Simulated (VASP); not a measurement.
# TcIr (P-6m2) in VASP: notebook

The runs below take TcIr through single point, with PBEsol.

Everything below comes from runs of VASP 6.6.1. Logs are shortened: lines on timing, memory, paths and dates and some standing lists are left out, and cuts for length are marked.

### Step 1. The cell of the first run

Symmetry: P-6m2, No. 187, hexagonal system. The conventional cell has a = 2.740 Å, b = 2.740 Å, c = 4.341 Å, α = 90.00°, β = 90.00°, γ = 120.00°. Within 3.5 Å of Tc (site symmetry -6m2) lie 6 Ir at 2.69 Å and 6 Tc at 2.74 Å. Ir (site symmetry -6m2) has 6 Tc at 2.69 Å and 6 Ir at 2.74 Å within 3.5 Å.

### Step 2. Single point, PBEsol

Contents of INCAR:

```
SYSTEM = TcIr
PREC     = Accurate       ! precision mode
ENCUT    = 500            ! plane-wave cutoff, eV
EDIFF    = 1E-6           ! SCF threshold, eV
ISMEAR   = -1             ! smearing method
SIGMA    = 0.05           ! smearing width, eV
LREAL    = .False.        ! projectors in reciprocal space
LASPH    = .True.         ! aspherical terms in the spheres
NELM     = 120            ! most SCF steps
ALGO     = Normal         ! electronic algorithm
ISIF     = 2              ! what is computed and relaxed
LWAVE    = .False.        ! write WAVECAR
LCHARG   = .False.        ! write CHGCAR
GGA      = PS             ! functional
NBANDS   = 18             ! bands
GGA_COMPAT= .False.
```

Contents of KPOINTS:

```
regular mesh
0
Gamma
  14 14 8
  0 0 0
```

Contents of POSCAR:

```
TcIr
1.0
    2.7399060000      0.0000000000      0.0000000000
   -1.3699530000      2.3728280000      0.0000000000
    0.0000000000      0.0000000000      4.3409427967
Tc Ir
1 1
Direct
    0.3333333333      0.6666666667      0.0000000000
    0.6666666667      0.3333333333      0.5000000000
```

Potentials or basis: VASP PAW PBE potentials, release 64 (Tc_pv, Ir).

Launch:

```console
$ cat potpaw_PBE.64/Tc_pv/POTCAR potpaw_PBE.64/Ir/POTCAR > POTCAR
$ mpirun -np 1 vasp_std > vasp.out
```

OUTCAR:

```text
SYSTEM = TcIr
   PREC = Accurate
   ENCUT = 500
   EDIFF = 1E-6
   ISMEAR = -1
   LREAL = .False.
   LASPH = .True.
   NELM = 120
   ISIF = 2
   GGA = PS

 ion  position               nearest neighbor table
   1  0.333  0.667  0.000-   2 2.69   2 2.69   2 2.69   2 2.69   2 2.69   2 2.69
   2  0.667  0.333  0.500-   1 2.69   1 2.69   1 2.69   1 2.69   1 2.69   1 2.69

  LATTYP: Found a hexagonal cell.
 ALAT       =     2.7399060000
 C/A-ratio  =     1.5843400455

  Lattice vectors:

 A1 = (   2.7399060000,   0.0000000000,   0.0000000000)
 A2 = (  -1.3699530000,   2.3728280000,   0.0000000000)
 A3 = (   0.0000000000,   0.0000000000,   4.3409427967)

Analysis of symmetry for initial positions (statically):
=====================================================================
 Subroutine PRICEL returns:
 Original cell was already a primitive cell.

 Routine SETGRP: Setting up the symmetry group for a
 hexagonal supercell.

 Subroutine GETGRP returns: Found 12 space group operations
 (whereof 12 operations were pure point group operations)
 out of a pool of 24 trial point group operations.

The static configuration has the point symmetry D_3h.

Analysis of symmetry for dynamics (positions and initial velocities):
=====================================================================
 Subroutine PRICEL returns:
 Original cell was already a primitive cell.

 Routine SETGRP: Setting up the symmetry group for a
 hexagonal supercell.

 Subroutine GETGRP returns: Found 12 space group operations
 (whereof 12 operations were pure point group operations)
 out of a pool of 24 trial point group operations.

The dynamic configuration has the point symmetry D_3h.

 Subroutine INISYM returns: Found 12 space group operations
 (whereof 12 operations are pure point group operations),
 and found     1 'primitive' translations

----------------------------------------------------------------------------------------

                                     Primitive cell

  volume of cell :      28.2219

  direct lattice vectors                    reciprocal lattice vectors
     2.739906000  0.000000000  0.000000000     0.364976025  0.210719024  0.000000000
    -1.369953000  2.372828000  0.000000000     0.000000000  0.421438048  0.000000000
     0.000000000  0.000000000  4.340942797     0.000000000  0.000000000  0.230364703

  length of vectors
     2.739906000  2.739905827  4.340942797     0.421438021  0.421438048  0.230364703

  position of ions in fractional coordinates (direct lattice)
[... 78 lines left out ...]
   NELM   =    120;   NELMIN=  2; NELMDL= -5     # of ELM steps
   EDIFF  = 0.1E-05   stopping-criterion for ELM
   LREAL  =      F    real-space projection
   EDIFFG = 0.1E-04   stopping-criterion for IOM
   NSW    =      0    number of steps for IOM
   IBRION =     -1    ionic relax: 0-MD 1-quasi-New 2-CG
   NFREE  =      0    steps in history (QN), initial steepest desc. (CG)
   ISIF   =      2    stress and relaxation
   ISYM   =      2    0-nonsym 1-usesym 2-fastsym
   POTIM  = 0.5000    time-step for ionic-motion
   TEBEG  =    0.0;   TEEND  =   0.0 temperature during run
   PSTRESS=    0.0 pullay stress
   NELECT =      22.0000    total number of electrons
   NUPDOWN=      -1.0000    fix difference up-down
   EMIN   =  10.00;   EMAX   =-10.00  energy-range for DOS
   EFERMI =   0.00;   METHOD = LEGACY
   ISMEAR =    -1;   SIGMA  =   0.05  broadening in eV -4-tet -1-fermi 0-gaus
   EFERMI_NEDOS =   21; number of points for ismear=-14 and -15
   IALGO  =     38    algorithm
   IMIX   =      4    mixing-type and parameters
     AMIX     =   0.40;   BMIX     =  1.00
     AMIX_MAG =   1.60;   BMIX_MAG =  1.00
  volume/ion in A,a.u.               =      14.11        95.23
  Fermi-wavevector in a.u.,A,eV,Ry     =   1.506678  2.847208 30.886287  2.270078
  Thomas-Fermi vector in A             =   2.617364
   LORBIT       =      0    0 simple, 1 ext, 2 COOP (PROOUT), +10 PAW based schemes
   GGA     = PS    functional components
   LHFCALC =     F    Hartree Fock is set to
   AEXX    =    0.0000 exact exchange contribution
   IVDW    =     0    specifies the selected vdW correction
   LEPSILON=     F    determine dielectric tensor
   LRPA    =     F    only Hartree local field effects (RPA)
 non-spin polarized calculation
  energy-cutoff  :      500.00
  volume of cell :       28.22
 maximum number of plane-waves:       735
 NGX is ok and might be reduce to    20
   NGX =  9   NGY =  9   NGZ = 15

 number of electron      22.0000000 magnetization

 Free energy of the ion-electron system (eV)
  ---------------------------------------------------
  ext. energy  EPLUGINS =         0.00000000
  ---------------------------------------------------
  free energy    TOTEN  =       -21.55042763 eV

  energy without entropy =      -21.54082843  energy(sigma->0) =      -21.54562803

 E-fermi :  11.6529     XC(G=0): -14.0768

 val. band max:       11.6490515233   @ k =   0.1429   0.0000   0.3750
 cond. band min:      11.6591451608   @ k =   0.2857   0.1429   0.1250
 fundamental gap:      0.0100936375
 Fermi energy:        11.6528651816

 k-point     1 :       0.0000    0.0000    0.0000
  band No.  band energies     occupation
      1     -27.6134      2.00000
      2     -26.9662      2.00000
      3     -26.9662      2.00000
      4       1.7938      2.00000
      5       4.8511      2.00000
      6       8.2131      2.00000
[... 481 lines left out ...]
      5       6.3451      2.00000
      6       6.8213      2.00000
[... 10 lines left out ...]
     17      24.7549      0.00000
     18      26.1822      0.00000

 [... further k-points ...]

------------------------ aborting loop because EDIFF is reached ----------------------------------------

  FORCE on cell =-STRESS in cart. coord.  units (eV):
  Direction    XX          YY          ZZ          XY          YZ          ZX
  --------------------------------------------------------------------------------------
  -------------------------------------------------------------------------------------
  Total       -0.9017045     -0.9017044     -0.7648140      0.0000000     -0.0000000      0.0000000
  in kB      -51.1904388    -51.1904301    -43.4190625      0.0000000     -0.0000000      0.0000000
  external PRESSURE =     -48.5999771 kB  Pullay stress =       0.0000000 kB

 VOLUME and BASIS-vectors are now :
 -----------------------------------------------------------------------------
  energy-cutoff  :      500.00
  volume of cell :       28.22
      direct lattice vectors                 reciprocal lattice vectors
     2.739906000  0.000000000  0.000000000     0.364976025  0.210719024  0.000000000
    -1.369953000  2.372828000  0.000000000     0.000000000  0.421438048  0.000000000
     0.000000000  0.000000000  4.340942797     0.000000000  0.000000000  0.230364703

 POSITION                                       TOTAL-FORCE (eV/Angst)
 -----------------------------------------------------------------------------------
     -0.00000      1.58189      0.00000        -0.000000     -0.000000      0.000000
      1.36995      0.79094      2.17047         0.000000      0.000000      0.000000
 -----------------------------------------------------------------------------------
    total drift:                                0.000000     -0.000001     -0.000000

  FREE ENERGIE OF THE ION-ELECTRON SYSTEM (eV)
  ---------------------------------------------------
  free  energy   TOTEN  =       -21.5504276259 eV

  energy  without entropy=      -21.5408284263  energy(sigma->0) =      -21.54562803
```

Run time: 44 s. Hardware: 1 thread of Intel Xeon 8481C, shared host; peak memory 0.19 GiB.

What came out:

- Free energy: -21.5504 eV
- Pressure: -4.9 GPa
- Band gap on the k mesh: zero (bands 11 and 12 overlap by 2.72 eV)

Stress tensor (GPa, compression positive):
```
-5.12  0.00  0.00
 0.00 -5.12  0.00
 0.00  0.00 -4.34
```

Levels at points of the mesh, in eV from the Fermi level:
```csv
k point,band 8,band 9,band 10,band 11,band 12,band 13,band 14,band 15
"(0.00, 0.00, 0.00)",-2.60,-1.77,-1.77,-1.54,-1.54,0.50,1.54,1.54
"(0.50, 0.00, 0.00)",-2.45,-2.31,-1.72,0.93,2.28,2.79,3.89,5.62
"(0.00, 0.00, 0.50)",-3.69,-2.69,-2.63,-2.63,0.25,0.25,1.21,1.21
"(0.50, 0.00, 0.50)",-1.97,-0.48,-0.41,0.63,1.06,2.61,2.79,3.64
```

Caveat: the cell stands under tension; the PAW data sets were made with another functional, which shifts forces and pressure a little; spin-orbit coupling is left out, which moves the levels of the heavy elements.

### Step 3. Single point, PBEsol

This run uses another cell than the first one, of 14.06 Å³/atom.

Contents of INCAR:

```
SYSTEM = TcIr
ALGO     = Normal         ! electronic algorithm
EDIFF    = 1E-6           ! SCF threshold, eV
ENCUT    = 500            ! plane-wave cutoff, eV
GGA      = PS             ! functional
GGA_COMPAT= .False.      
ISIF     = 2              ! what is computed and relaxed
ISMEAR   = -1             ! smearing method
LASPH    = .True.         ! aspherical terms in the spheres
LCHARG   = .False.        ! write CHGCAR
LREAL    = .False.        ! projectors in reciprocal space
LWAVE    = .False.        ! write WAVECAR
NBANDS   = 18             ! bands
NELM     = 120            ! most SCF steps
PREC     = Accurate       ! precision mode
SIGMA    = 0.05           ! smearing width, eV
```

Contents of KPOINTS:

```
k-points
0
Gamma
  14 14 8
  0 0 0
```

POSCAR, as its differences from that of step 2:

```diff
@@ -4,3 +4,3 @@
    -1.3699530000      2.3728280000      0.0000000000
-    0.0000000000      0.0000000000      4.3409427967
+    0.0000000000      0.0000000000      4.3264245933
 Tc Ir
```

Potentials or basis: VASP PAW PBE potentials, release 64 (Tc_pv, Ir).

Launch:

```console
$ cat potpaw_PBE.64/Tc_pv/POTCAR potpaw_PBE.64/Ir/POTCAR > POTCAR
$ mpirun -np 1 vasp_std > vasp.out
```

OUTCAR:

```text
SYSTEM = TcIr
   EDIFF = 1E-6
   ENCUT = 500
   GGA = PS
   ISIF = 2
   ISMEAR = -1
   LASPH = .True.
   LREAL = .False.
   NELM = 120
   PREC = Accurate

 ion  position               nearest neighbor table
   1  0.333  0.667  0.000-   2 2.68   2 2.68   2 2.68   2 2.68   2 2.68   2 2.68
   2  0.667  0.333  0.500-   1 2.68   1 2.68   1 2.68   1 2.68   1 2.68   1 2.68

  LATTYP: Found a hexagonal cell.
 ALAT       =     2.7399060000
 C/A-ratio  =     1.5790412493

  Lattice vectors:

 A1 = (   2.7399060000,   0.0000000000,   0.0000000000)
 A2 = (  -1.3699530000,   2.3728280000,   0.0000000000)
 A3 = (   0.0000000000,   0.0000000000,   4.3264245933)

Analysis of symmetry for initial positions (statically):
=====================================================================
 Subroutine PRICEL returns:
 Original cell was already a primitive cell.

 Routine SETGRP: Setting up the symmetry group for a
 hexagonal supercell.

 Subroutine GETGRP returns: Found 12 space group operations
 (whereof 12 operations were pure point group operations)
 out of a pool of 24 trial point group operations.

The static configuration has the point symmetry D_3h.

Analysis of symmetry for dynamics (positions and initial velocities):
=====================================================================
 Subroutine PRICEL returns:
 Original cell was already a primitive cell.

 Routine SETGRP: Setting up the symmetry group for a
 hexagonal supercell.

 Subroutine GETGRP returns: Found 12 space group operations
 (whereof 12 operations were pure point group operations)
 out of a pool of 24 trial point group operations.

The dynamic configuration has the point symmetry D_3h.

 Subroutine INISYM returns: Found 12 space group operations
 (whereof 12 operations are pure point group operations),
 and found     1 'primitive' translations

----------------------------------------------------------------------------------------

                                     Primitive cell
[... 109 lines left out ...]
   IMIX   =      4    mixing-type and parameters
     AMIX     =   0.40;   BMIX     =  1.00
     AMIX_MAG =   1.60;   BMIX_MAG =  1.00
  volume/ion in A,a.u.               =      14.06        94.91
  Fermi-wavevector in a.u.,A,eV,Ry     =   1.508361  2.850389 30.955345  2.275154
  Thomas-Fermi vector in A             =   2.618826
   LORBIT       =      0    0 simple, 1 ext, 2 COOP (PROOUT), +10 PAW based schemes
   GGA     = PS    functional components
   LHFCALC =     F    Hartree Fock is set to
   AEXX    =    0.0000 exact exchange contribution
   IVDW    =     0    specifies the selected vdW correction
   LEPSILON=     F    determine dielectric tensor
   LRPA    =     F    only Hartree local field effects (RPA)
 non-spin polarized calculation
  energy-cutoff  :      500.00
  volume of cell :       28.13
 maximum number of plane-waves:       732
 NGX is ok and might be reduce to    20
   NGX =  9   NGY =  9   NGZ = 15

 number of electron      22.0000001 magnetization

 Free energy of the ion-electron system (eV)
  ---------------------------------------------------
  ext. energy  EPLUGINS =         0.00000000
  ---------------------------------------------------
  free energy    TOTEN  =       -21.55213900 eV

  energy without entropy =      -21.54279840  energy(sigma->0) =      -21.54746870

 E-fermi :  11.7150     XC(G=0): -14.0964

 val. band max:       11.7101624812   @ k =   0.1429   0.0000   0.3750
 cond. band min:      11.7268617258   @ k =   0.2857   0.1429   0.1250
 fundamental gap:      0.0166992446
 Fermi energy:        11.7149883589

 k-point     1 :       0.0000    0.0000    0.0000
  band No.  band energies     occupation
      1     -27.5558      2.00000
      2     -26.9073      2.00000
      3     -26.9073      2.00000
      4       1.8264      2.00000
      5       4.8811      2.00000
      6       8.2521      2.00000
[... 481 lines left out ...]
      5       6.3716      2.00000
      6       6.8471      2.00000
[... 10 lines left out ...]
     17      24.8382      0.00000
     18      26.3086      0.00000

 [... further k-points ...]

------------------------ aborting loop because EDIFF is reached ----------------------------------------

  FORCE on cell =-STRESS in cart. coord.  units (eV):
  Direction    XX          YY          ZZ          XY          YZ          ZX
  --------------------------------------------------------------------------------------
  -------------------------------------------------------------------------------------
  Total       -0.7890436     -0.7890435     -0.3334358      0.0000000      0.0000000      0.0000000
  in kB      -44.9449136    -44.9449060    -18.9929227      0.0000000      0.0000000      0.0000000
  external PRESSURE =     -36.2942474 kB  Pullay stress =       0.0000000 kB

 VOLUME and BASIS-vectors are now :
 -----------------------------------------------------------------------------
  energy-cutoff  :      500.00
  volume of cell :       28.13
      direct lattice vectors                 reciprocal lattice vectors
     2.739906000  0.000000000  0.000000000     0.364976025  0.210719024  0.000000000
    -1.369953000  2.372828000  0.000000000     0.000000000  0.421438048  0.000000000
     0.000000000  0.000000000  4.326424593     0.000000000  0.000000000  0.231137739

 POSITION                                       TOTAL-FORCE (eV/Angst)
 -----------------------------------------------------------------------------------
     -0.00000      1.58189      0.00000         0.000000     -0.000000      0.000000
      1.36995      0.79094      2.16321        -0.000000      0.000000      0.000000
 -----------------------------------------------------------------------------------
    total drift:                                0.000000     -0.000001     -0.000000

  FREE ENERGIE OF THE ION-ELECTRON SYSTEM (eV)
  ---------------------------------------------------
  free  energy   TOTEN  =       -21.5521389998 eV

  energy  without entropy=      -21.5427983951  energy(sigma->0) =      -21.54746870
```

Run time: 67 s. Hardware: 1 thread of Intel Xeon 8481C, shared host; peak memory 0.18 GiB.

Results:

```yaml
Free_energy: -21.5521 eV
Pressure: -3.6 GPa
Band_gap_on_the_k_mesh: zero (bands 11 and 12 overlap by 2.73 eV)
```

Levels at points of the mesh, in eV from the Fermi level:
| k point | band 7 | band 8 | band 9 | band 10 | band 11 | band 12 | band 13 | band 14 | band 15 | band 16 |
| --- | --- | --- | --- | --- | --- | --- | --- | --- | --- | --- |
| (0.00, 0.00, 0.00) | -3.46 | -2.58 | -1.81 | -1.81 | -1.55 | -1.55 | 0.54 | 1.54 | 1.54 | 9.50 |
| (0.50, 0.00, 0.00) | -3.48 | -2.47 | -2.31 | -1.71 | 0.91 | 2.31 | 2.78 | 3.89 | 5.63 | 9.66 |
| (0.00, 0.00, 0.50) | -3.72 | -3.72 | -2.68 | -2.67 | -2.67 | 0.26 | 0.26 | 1.22 | 1.22 | 13.70 |
| (0.50, 0.00, 0.50) | -4.43 | -1.99 | -0.50 | -0.42 | 0.63 | 1.05 | 2.61 | 2.79 | 3.65 | 8.08 |

Caveat: the cell stands under tension; the PAW data sets were made with another functional, which shifts forces and pressure a little; spin-orbit coupling is left out, which moves the levels of the heavy elements.

(Part 1 of 2 ends here.)
